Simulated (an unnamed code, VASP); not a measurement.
# Cross-check of AlAs between VASP and the unnamed code

One calculation is typed for both programs; each brings its own data sets. How far apart do they land? The structure shown is the end of the unnamed-code relaxation below.

Program: the unnamed code. Level of theory: plane waves, with VASP 6.6.1 beside it; LDA. Results are calculated unless marked as measured.

### 1. Set-up

Symmetry: I-4m2, No. 119, tetragonal system. The conventional cell has a = 4.037 Å, b = 4.037 Å, c = 5.404 Å, α = 90.00°, β = 90.00°, γ = 90.00°. Nearest to Al lie 4 As at 2.43 Å. As has 4 Al at 2.43 Å nearest. Farther neighbours are not listed.

### 2. The unnamed code: relaxation, LDA

The unnamed code runs on its PAW soft_1 files.

This run makes the geometry at which the two programs are then compared.

The input, input.yaml:

```yaml
crystal:
  lattice:
    - [0.0, 2.844046108, 2.7018592442]
    - [2.844046108, 0.0, 2.7018592442]
    - [2.844046108, 2.844046108, 0.0]
  atoms:
    - { symbol: Al, position: [0.0, 0.0, 0.0] }
    - { symbol: As, position: [0.75, 0.75, 0.75] }
  conventional_axes: [[-1, 1, 1], [1, -1, 1], [1, 1, -1]]
kpoints:
  mp_grid: { grid: [12, 12, 12] }
hamiltonian:
  xc: lda
  pseudopotentials: { kind: paw, paw: { folder: soft_1 }, xc_functional: pbe }
scf:
  occupations: { method: gaussian, width: 0.02 }
output:
  forces: true
  stress: true
  eigenvalues: true
relax:
  adjacent_minimum: "off"
  f_tol: 0.001
  max_steps: 60
  cell: { stress_tol: 0.01, fix: [c, angles] }
```

Command:

```console
dft run input.yaml --threads 4 --pin off --max-ram 10240MiB --backend cpu --events-out ev --progress --plain --runs-dir out
```

Numbers of over 12 decimals in the logs are rounded to 6 here.

What it wrote:

```text
Engine: dft, aarch64-unknown-linux-gnu
Pseudopotentials: kind: paw
Pseudopotential: Al, paw, valence charge 3, recommended cutoff 420 eV (normal), soft_1/Al.paw
Pseudopotential: As, paw, valence charge 15, recommended cutoff 420 eV (normal), soft_1/As.paw
Functional definition: SPW92
  exchange = slater_x
  correlation = pw_c
Crystal: 2 atoms, lattice volume = 43.709 Å³
Basis set: ecut = 420 eV, 853 PW (Γ)
Bands: 13, of which v1, the nominal top of the filled ones, is band 9 counted from 1 (8 counted from 0)
Symmetry: 8 space group operations
Space group: I-4m2 (ITA 119), of the structure as read, at distance tolerance 3.5e-5 Å
k-points: 163 of 1728 (time reversal used)
Non-local potential: Al, projectors of the file, l = 0: 2, l = 1: 2, l = 2: 1
Non-local potential: As, projectors of the file, l = 0: 2, l = 1: 2, l = 2: 3, l = 3: 1
PAW form: soft (Blöchl's): semilocal exchange-correlation on the pseudo side does not see the compensation charge
PAW frozen core: Al, regenerated for the run's functional, and the local potential with it (the file was generated under x = pbe(κ = 0.804, μ = 0.219515), c = pbe(β = 0.066725))
PAW frozen core: As, regenerated for the run's functional, and the local potential with it (the file was generated under x = pbe(κ = 0.804, μ = 0.219515), c = pbe(β = 0.066725))
PAW one-centre angular grid: Al, 110 points (default); XC on 64 Gauss nodes
PAW one-centre angular grid: As, 590 points (default); XC on 64 Gauss nodes
Initial density: superposition of atomic densities (chi_scale 0.1, normalization cell, long waves kept (reshape's long-wave potential 0.00 eV rms))
Initial wavefunctions: pseudopotential atomic-orbital guess
Functional: x = slater, c = lda
SCF iter   1: F=—  HF=-5287.753298 eV  |F-HF|=—  |Δ(HF+E_count)|=         —  Δρ=3.88e-2  dr2=7.84e-1  ethr=3.10e-3  ⟨swp⟩=6.0  Hψ=13315  notcnv=0
preconditioner: auto → none  [insulator: Δε(μ)=1.560 eV  Ē_g=10.318 eV  σ=0.020 eV  W_gap=1.00  n_scr=14 (ndim 8)  ℏωp=15.9 eV  f_vac=0.000  D(μ)=0.00/eV (n_scr^D=0)  ε∞_Penn≈3.4]
SCF iter   2: F=—  HF=-5287.509839 eV  |F-HF|=—  |Δ(HF+E_count)|=   2.43e-1  Δρ=1.62e-2  dr2=8.50e-2  ethr=3.10e-3  ⟨swp⟩=2.1  Hψ=4267  notcnv=0
SCF iter   3: F=—  HF=-5287.483189 eV  |F-HF|=—  |Δ(HF+E_count)|=   2.66e-2  Δρ=4.26e-3  dr2=8.15e-3  ethr=4.72e-4  ⟨swp⟩=2.4  Hψ=4165  notcnv=0
SCF iter   4: F=—  HF=-5287.479631 eV  |F-HF|=—  |Δ(HF+E_count)|=   3.56e-3  Δρ=9.38e-4  dr2=2.16e-4  ethr=4.53e-5  ⟨swp⟩=2.0  Hψ=4230  notcnv=0
SCF iter   5: F=—  HF=-5287.479582 eV  |F-HF|=—  |Δ(HF+E_count)|=   4.89e-5  Δρ=1.70e-4  dr2=4.74e-6  ethr=1.20e-6  ⟨swp⟩=2.9  Hψ=3046  notcnv=0
SCF iter   6: F=—  HF=-5287.479582 eV  |F-HF|=—  |Δ(HF+E_count)|=   1.40e-7  Δρ=2.14e-5  dr2=7.13e-8  ethr=5.56e-10  ⟨swp⟩=3.3  Hψ=8757  notcnv=0
SCF iter   7: F=-5287.479582 eV  HF=-5287.479582 eV  |F-HF|=4.15e-10  |Δ(HF+E_count)|=   1.88e-8  Δρ=8.21e-7  dr2=2.04e-10  ethr=3.96e-10  ⟨swp⟩=5.0  Hψ=9785  notcnv=0
SCF 1 converged in 7 iterations: F = -5287.479582 eV  dr2 = 2.04e-10
  greatest PAW one-centre occupation: 0.999 electrons in one spin orbital (limit 2), on the As atom at site 1 (counted from 0), in its partial waves of l = 2
relax step   1: F+E_penalty+E_count = -5287.47958164 eV  Δ(F+E_penalty+E_count) = +0.000e0 eV  max|allowed force component| = 7.004e-17 eV/Å  Δτ_max = 0.0000 Å  P = +1.485 GPa  Ω = 43.709 Å³  fix = [c, alpha, beta, gamma]  reactions: c +3.138 GPa  (7 SCF iters, dr2 threshold 1.00e-7 eV, accepted)
[...]
relax step   2: F+E_penalty+E_count = -5287.48017810 eV  Δ(F+E_penalty+E_count) = -5.965e-4 eV  max|allowed force component| = 4.207e-17 eV/Å  Δτ_max = 0.0000 Å  P = +0.996 GPa  Ω = 43.968 Å³  energy of the carried Pulay correction = -3.413e-5 eV  fix = [c, alpha, beta, gamma]  reactions: c +2.743 GPa  (4 SCF iters, dr2 threshold 2.00e-7 eV, accepted)
[...]
relax step   3: F+E_penalty+E_count = -5287.48019321 eV  Δ(F+E_penalty+E_count) = -1.511e-5 eV  max|allowed force component| = 1.765e-17 eV/Å  Δτ_max = 0.0000 Å  P = +0.886 GPa  Ω = 44.028 Å³  energy of the carried Pulay correction = -4.191e-5 eV  fix = [c, alpha, beta, gamma]  reactions: c +2.654 GPa  (4 SCF iters, dr2 threshold 3.72e-8 eV, accepted)
[...]
relax step   4: F+E_penalty+E_count = -5287.48023402 eV  Δ(F+E_penalty+E_count) = -4.081e-5 eV  max|allowed force component| = 1.399e-17 eV/Å  Δτ_max = 0.0000 Å  P = +0.887 GPa  Ω = 44.028 Å³  fix = [c, alpha, beta, gamma]  reactions: c +2.655 GPa  stress off target by 3.35e-3 GPa on what of the cell is left free  SCF on the basis re-selected at this cell (its energy is not comparable with the rows above)  (5 SCF iters)
basis re-selected at this cell: Δ(F+E_penalty+E_count) = -4.081e-5 eV, ΔP = +0.001 GPa vs the last step (what re-selecting the basis moved, of the pressure what is left beyond the Pulay correction that the steps carried, after the strain that the cell walked since its last selection, with what the two solves' SCF thresholds leave and, on support functions, any second-order correction that the steps lacked; it is no m [...]
SCF converged after 5 iterations
Free energy (F): -5287.480234 eV
Harris-Foulkes:  -5287.480234 eV  (|F-HF|=1.82e-12)
Internal energy: -5287.480234 eV  (E = F + TS)
E sigma→0 (E₀):  -5287.480234 eV
Fermi energy:    6.836575 eV
--- Per-component energies (eV) ---
  E_band       = -272.003014
  E_kinetic    = 122.143753
  E_local      = -2363.327631  (includes V_loc(G=0)·N_el)
  E_nonlocal   = -378.832909
  E_hartree    = 1287.215623
  E_xc         = -108.155368
  E_vxc        = -104.188140  (∫ρ·V_xc dr)
  E_paw        = -2377.625936  (= ΣΔE_a)
  E_vpaw       = -122.229307  (= ΣTr[D̂ρ^β])
  E_aug_tail   = -0.000011  (compensation charges beyond the density's cutoff)
  E_ewald      = -1471.028700
  E_core_change = 2.130946  (= ΣΔE_core)
  E_smearing   = -0.000000  (= −TS)
  E_closure    = -0.000000  (closes the sum)
  Σ components = -5287.480234   (vs F -5287.480234, Δ=0.00e0)
--- Forces (eV/Å), atoms counted from 1 ---
  atom   1  Al    -0.00000000    -0.00000000     0.00000000
  atom   2  As     0.00000000     0.00000000    -0.00000000
  max |Σ_I F_I| component: 2.78e-17 eV/Å
--- Stress (GPa, compression-positive) ---
        0.003354       0.000000      -0.000000
        0.000000       0.003354       0.000000
       -0.000000       0.000000       2.654624
  P = ⅓ Tr σ = 0.8871 GPa (8.871 kbar)
--- Band table (eV; the first three rows and the last of 163) ---
  k-point 0: bands = [... 5 lower, -5.8884, 6.1045, 6.1045, 6.3511, 8.2484, 10.4607, 10.5465, 10.5465]
  k-point 1: bands = [... 5 lower, -5.8176, 5.3749, 6.0137, 6.2127, 8.7866, 10.5254, 10.6811, 10.7295]
  k-point 2: bands = [... 5 lower, -5.6115, 4.0391, 5.7931, 6.0434, 9.0168, 10.9102, 10.9380, 11.4690]
  k-point 162: bands = [... 5 lower, -3.7331, 0.8953, 3.7087, 3.7087, 7.3220, 8.0575, 16.5251, 16.5251]
--- Relaxed structure (3 steps of the walk, 3 accepted, 1 SCFs on fresh bases) ---
  F+E_penalty+E_count = -5287.48023402 eV   max|allowed force component| = 1.399e-17 eV/Å   (the final SCF, on the basis selected at the relaxed cell)
  cell:  # Å, volume = 44.0276 Å³
    - [0, 2.854407, 2.7018592442]
    - [2.854407, 0, 2.7018592442]
    - [2.854407, 2.854407, 0]
  atoms:
    - { symbol: Al, position: [0, 0, 0] }
    - { symbol: As, position: [0.75, 0.75, 0.750000] }
```

Wall time 8.3 s (4 threads of Arm Neoverse V2, shared host); peak memory 0.43 GiB.

### 3. VASP: single point, LDA, pair 1

The same cell, functional (in two slightly different forms), mesh and smearing now go to VASP, with its own data sets.

Lines of VASP's logs that name or quote its potential files are left out.

The input, INCAR:

```
SYSTEM = AlAs
PREC = Accurate
ENCUT = 500
EDIFF = 1E-06
NELM = 120
ISMEAR = 0
SIGMA = 0.02
LREAL = .FALSE.
ALGO = Normal
GGA = PW92
NBANDS = 10
LORBIT = 11
LWAVE = .FALSE.
LCHARG = .FALSE.
ISIF = 2
LASPH = .TRUE.
GGA_COMPAT = .FALSE.
EFERMI = MIDGAP
KPAR = 2
```

The input, POSCAR:

```
AlAs
1.0
    0.0000000000      2.8544073878      2.7018592442
    2.8544073878      0.0000000000      2.7018592442
    2.8544073878      2.8544073878      0.0000000000
Al As
1 1
Direct
    0.0000000000      0.0000000000      0.0000000000
    0.7500000000      0.7500000000      0.7500000000
```

The input, KPOINTS:

```
Automatic mesh
0
Gamma
12 12 12
0 0 0
```

Potentials, in the order of the species: Al and As (LDA family, release 64).

Command:

```console
mpirun -np 2 vasp_std
```

What it wrote:

```text
[banner, memory and clock lines left out]
running    2 mpi-ranks, on    1 nodes
 distrk:  each k-point on    1 cores,    2 groups
 distr:  one band on    1 cores,    1 groups

 POSCAR found type information on POSCAR AlAs
 POSCAR found :  2 types and       2 ions
|                                                                             |
|               ----> ADVICE to this user running VASP <----                  |
|                                                                             |
|     You enforced a specific xc type in the INCAR file but a different       |
|     [... a line on the potential file left out ...]
|     I HOPE YOU KNOW WHAT YOU ARE DOING!                                     |
|                                                                             |

 LDA part: xc-table for (Slater(with rela. corr.)+PW92), standard interpolation
 POSCAR, INCAR and KPOINTS ok, starting setup
 FFT: planning ... GRIDC
 FFT: planning ... GRID_SOFT
 FFT: planning ... GRID
 WAVECAR not read
 entering main loop
       N       E                     dE             d eps       ncg     rms          rms(c)
DAV:   1     0.125342001300E+02    0.12534E+02   -0.30100E+03  3284   0.584E+02
DAV:   2    -0.992520562823E+01   -0.22459E+02   -0.21650E+02  4158   0.893E+01
DAV:   3    -0.108160895851E+02   -0.89088E+00   -0.88957E+00  4098   0.188E+01
DAV:   4    -0.108217793050E+02   -0.56897E-02   -0.56893E-02  3854   0.176E+00
DAV:   5    -0.108218460363E+02   -0.66731E-04   -0.66731E-04  3896   0.183E-01    0.345E+00
DAV:   6    -0.105568095595E+02    0.26504E+00   -0.43065E-01  3484   0.256E+00    0.195E+00
DAV:   7    -0.104971031373E+02    0.59706E-01   -0.19942E-01  3932   0.183E+00    0.674E-01
DAV:   8    -0.104935800381E+02    0.35231E-02   -0.13777E-02  3514   0.582E-01    0.902E-02
DAV:   9    -0.104935408366E+02    0.39201E-04   -0.74328E-04  3642   0.150E-01    0.404E-02
DAV:  10    -0.104935507083E+02   -0.98717E-05   -0.35789E-05  3638   0.326E-02    0.115E-02
DAV:  11    -0.104935520329E+02   -0.13246E-05   -0.26711E-06  3848   0.968E-03    0.665E-03
DAV:  12    -0.104935516631E+02    0.36983E-06   -0.15203E-06  1838   0.514E-03
   1 F= -.10493552E+02 E0= -.10493552E+02  d E =0.000000E+00
```

From OUTCAR (step 3):

```text
ion  position               nearest neighbor table
   1  0.000  0.000  0.000-   2 2.43   2 2.43   2 2.43   2 2.43
   2  0.750  0.750  0.750-   1 2.43   1 2.43   1 2.43   1 2.43

  LATTYP: Found a body centered tetragonal cell.
 ALAT       =     4.0367416404
 C/A-ratio  =     1.3386337224

 Subroutine GETGRP returns: Found  8 space group operations
 (whereof  8 operations were pure point group operations)

The static configuration has the point symmetry D_2d.

 Found    163 irreducible k-points:

   k-points           NKPTS =    163   k-points in BZ     NKDIM =    163   number of bands    NBANDS=     10

   dimension x,y,z NGX =    30 NGY =   30 NGZ =   30
   dimension x,y,z NGXF=    60 NGYF=   60 NGZF=   60

   ENCUT  =  500.0 eV  36.75 Ry    6.06 a.u.   7.17  7.17  7.36*2*pi/ulx,y,z

   NELECT =       8.0000    total number of electrons

 k-points in reciprocal lattice and weights: Automatic mesh
   0.00000000  0.00000000  0.00000000       0.001
   0.08333333  0.00000000  0.00000000       0.005
   0.16666667  0.00000000  0.00000000       0.005
   0.25000000  0.00000000  0.00000000       0.005
   0.33333333  0.00000000  0.00000000       0.005
   0.41666667 -0.00000000  0.00000000       0.005
   0.50000000  0.00000000  0.00000000       0.002
   0.08333333  0.08333333  0.00000000       0.001
   0.16666667  0.08333333  0.00000000       0.005
[...]
-0.33333333  0.16666667  0.50000000       0.002
  -0.25000000  0.25000000  0.50000000       0.001

 average (electrostatic) potential at core
       1 -74.0975       2 -52.7418

 E-fermi :   4.6929

 k-point     1 :       0.0000    0.0000    0.0000
  band No.  band energies     occupation
      1      -8.0129      2.00000
      2       3.9671      2.00000
      3       3.9671      2.00000
      4       4.2144      2.00000
      5       6.1449      0.00000
      6       8.3026      0.00000
      7       8.3891      0.00000
      8       8.3891      0.00000
      9      12.6415      0.00000
    ...

 k-point     2 :       0.0833    0.0000    0.0000
  band No.  band energies     occupation
      1      -7.9417      2.00000
      2       3.2402      2.00000
      3       3.8756      2.00000
      4       4.0753      2.00000
      5       6.6756      0.00000
      6       8.3703      0.00000
      7       8.5244      0.00000
      8       8.5747      0.00000
      9      12.3318      0.00000
    ...

 k-point     3 :       0.1667    0.0000    0.0000
  band No.  band energies     occupation
      1      -7.7344      2.00000
      2       1.9025      2.00000
      3       3.6534      2.00000
      4       3.9045      2.00000
      5       6.8896      0.00000
      6       8.7568      0.00000
      7       8.7828      0.00000
      8       9.3302      0.00000
      9      12.0224      0.00000
    ...

  Total        0.0962643      0.0962643      0.8194564      0.0000000     -0.0000000      0.0000000
  in kB        3.5030881      3.5030881     29.8202872      0.0000000     -0.0000000      0.0000000
  external PRESSURE =      12.2754878 kB  Pullay stress =       0.0000000 kB

  energy-cutoff  :      500.00
  volume of cell :       44.03
      direct lattice vectors                 reciprocal lattice vectors
     0.000000000  2.854407388  2.701859244    -0.175167708  0.175167708  0.185057753
     2.854407388  0.000000000  2.701859244     0.175167708 -0.175167708  0.185057753
     2.854407388  2.854407388  0.000000000     0.175167708  0.175167708 -0.185057753

 POSITION                                       TOTAL-FORCE (eV/Angst)
 -----------------------------------------------------------------------------------
      0.00000      0.00000      0.00000         0.000000     -0.000000      0.000000
      4.28161      4.28161      4.05279        -0.000000      0.000000     -0.000000
 -----------------------------------------------------------------------------------
    total drift:                                0.000000      0.000000     -0.000000

  FREE ENERGIE OF THE ION-ELECTRON SYSTEM (eV)
  ---------------------------------------------------
  free  energy   TOTEN  =       -10.4935516631 eV

  energy  without entropy=      -10.4935516631  energy(sigma->0) =      -10.49355166

 total charge
# of ion       s       p       d       tot
------------------------------------------
    1        0.412   0.385   0.000   0.797
    2        1.202   1.711   0.026   2.939
--------------------------------------------------
tot          1.615   2.096   0.026   3.736

[... 3 further parts left out ...]
```

The run ends at a pressure of 1.23 GPa.

### 4. Differences

Known differences besides the potentials themselves: the data sets hold 18 valence electrons in the unnamed code (on its PAW soft_1 files) and 8 in VASP; the cutoff is 420 eV in the unnamed code and 500 eV in VASP; VASP's log shows a relativistic correction to its local exchange, the unnamed code's none; the unnamed code's pressure holds a Pulay correction, VASP's none. Total energies have different zeros and are not compared.

Compared:

```
              quantity  unnamed  VASP  difference
        pressure (GPa)    0.89   1.23       -0.34
gap on the k mesh (eV)   0.971  0.957      +0.014
```

A gap on the mesh is an upper bound, since the band edges may lie between its points.

### 5. The unnamed code: relaxation, LDA

This run makes the geometry at which the two programs are then compared. The cell compared in this pair holds 44.44 Å³, against 44.03 Å³ for the pair before.

The structure compared here is the end of the unnamed-code relaxation.

input.yaml: that of step 2 with these lines changed.

```diff
@@ -2,5 +2,5 @@
   lattice:
-    - [0.0, 2.844046108, 2.7018592442]
-    - [2.844046108, 0.0, 2.7018592442]
-    - [2.844046108, 2.844046108, 0.0]
+    - [0.0, 2.8144367126, 2.7862923455]
+    - [2.8144367126, 0.0, 2.7862923455]
+    - [2.8144367126, 2.8144367126, 0.0]
   atoms:
```

Command:

```console
dft run input.yaml --threads 4 --pin off --max-ram 10240MiB --backend cpu --events-out ev --progress --plain --runs-dir out
```

What it wrote:

```text
[...]
Crystal: 2 atoms, lattice volume = 44.141 Å³
Basis set: ecut = 420 eV, 877 PW (Γ)
Bands: 13, of which v1, the nominal top of the filled ones, is band 9 counted from 1 (8 counted from 0)
Symmetry: 8 space group operations
[...]
k-points: 163 of 1728 (time reversal used)
[...]
k-point 162: bands = [... 5 lower, -3.9058, 0.6344, 3.8079, 3.8079, 7.3554, 8.2109, 16.4100, 16.4100]
--- Relaxed structure (3 steps of the walk, 3 accepted, 1 SCFs on fresh bases) ---
[...]
cell:  # Å, volume = 44.4431 Å³
    - [0, 2.824060, 2.7862923455]
    - [2.824060, 0, 2.7862923455]
    - [2.824060, 2.824060, 0]
  atoms:
    - { symbol: Al, position: [0, 0, 0] }
    - { symbol: As, position: [0.750000, 0.750000, 0.750000] }
[key lines of the parts left out:]
SCF converged after 5 iterations
Free energy (F): -5287.494864 eV
Fermi energy:    6.738790 eV
P = ⅓ Tr σ = 0.2438 GPa (2.438 kbar)
```

Wall time 8.4 s (4 threads of Arm Neoverse V2, shared host); peak memory 0.43 GiB.

### 6. VASP: single point, LDA, pair 2

The same cell, functional (in two slightly different forms), mesh and smearing now go to VASP, with its own data sets.

INCAR is that of step 3.

The input, POSCAR:

```
AlAs
1.0
    0.0000000000      2.8240604043      2.7862923455
    2.8240604043      0.0000000000      2.7862923455
    2.8240604043      2.8240604043      0.0000000000
Al As
1 1
Direct
    0.0000000000      0.0000000000      0.0000000000
    0.7500000000      0.7500000000      0.7500000000
```

KPOINTS is that of step 3.

Command:

```console
mpirun -np 2 vasp_std
```

What it wrote:

```text
[banner, memory and clock lines left out]
running    2 mpi-ranks, on    1 nodes
[...]
[... a notice as in an earlier step ...]

 LDA part: xc-table for (Slater(with rela. corr.)+PW92), standard interpolation
 POSCAR, INCAR and KPOINTS ok, starting setup
[...]
entering main loop
       N       E                     dE             d eps       ncg     rms          rms(c)
DAV:   1     0.130826148909E+02    0.13083E+02   -0.29764E+03  3268   0.583E+02
DAV:   2    -0.991786491539E+01   -0.23000E+02   -0.22172E+02  4282   0.900E+01
DAV:   3    -0.108272369478E+02   -0.90937E+00   -0.90785E+00  4052   0.188E+01
DAV:   4    -0.108332992277E+02   -0.60623E-02   -0.60618E-02  3864   0.179E+00
[...]
DAV:  10    -0.105089746703E+02   -0.10973E-04   -0.36032E-05  3614   0.327E-02    0.111E-02
DAV:  11    -0.105089759322E+02   -0.12619E-05   -0.25613E-06  3802   0.952E-03    0.640E-03
DAV:  12    -0.105089755729E+02    0.35939E-06   -0.14975E-06  1834   0.509E-03
   1 F= -.10508976E+02 E0= -.10508976E+02  d E =0.000000E+00
```

From OUTCAR (step 6):

```text
  Total        0.0919663      0.0919663      0.2912825      0.0000000     -0.0000000      0.0000000
  in kB        3.3153892      3.3153892     10.5007514      0.0000000     -0.0000000      0.0000000
  external PRESSURE =       5.7105100 kB  Pullay stress =       0.0000000 kB

 POSITION                                       TOTAL-FORCE (eV/Angst)
 -----------------------------------------------------------------------------------
      0.00000      0.00000      0.00000        -0.000000     -0.000000     -0.000000
      4.23609      4.23609      4.17944         0.000000      0.000000      0.000000
 -----------------------------------------------------------------------------------
    total drift:                               -0.000000     -0.000000     -0.000000

  FREE ENERGIE OF THE ION-ELECTRON SYSTEM (eV)
  ---------------------------------------------------
  free  energy   TOTEN  =       -10.5089755729 eV

  energy  without entropy=      -10.5089755729  energy(sigma->0) =      -10.50897557

[... 1 part as in an earlier step ...]

[... 2 further parts left out ...]
[key lines of the parts left out:]
E-fermi :   4.6154
```

The run ends at a pressure of 0.57 GPa.

(Part 1 of 2 ends here.)

[Lines on the potential files, build, host, timing and source positions are cut from VASP's logs without a mark.]

[Logs are printed without paths, hosts, clocks, repeated set-up lines and the standing remarks that a program may print on its own settings, such as how far it seeks lower states.]

[Hosts, paths, dates, database ids (printed as entryN), source tags and the programs' standing remarks are cut or masked in the printed files.]

[VASP runs that did not converge can be left out without a line of their own.]
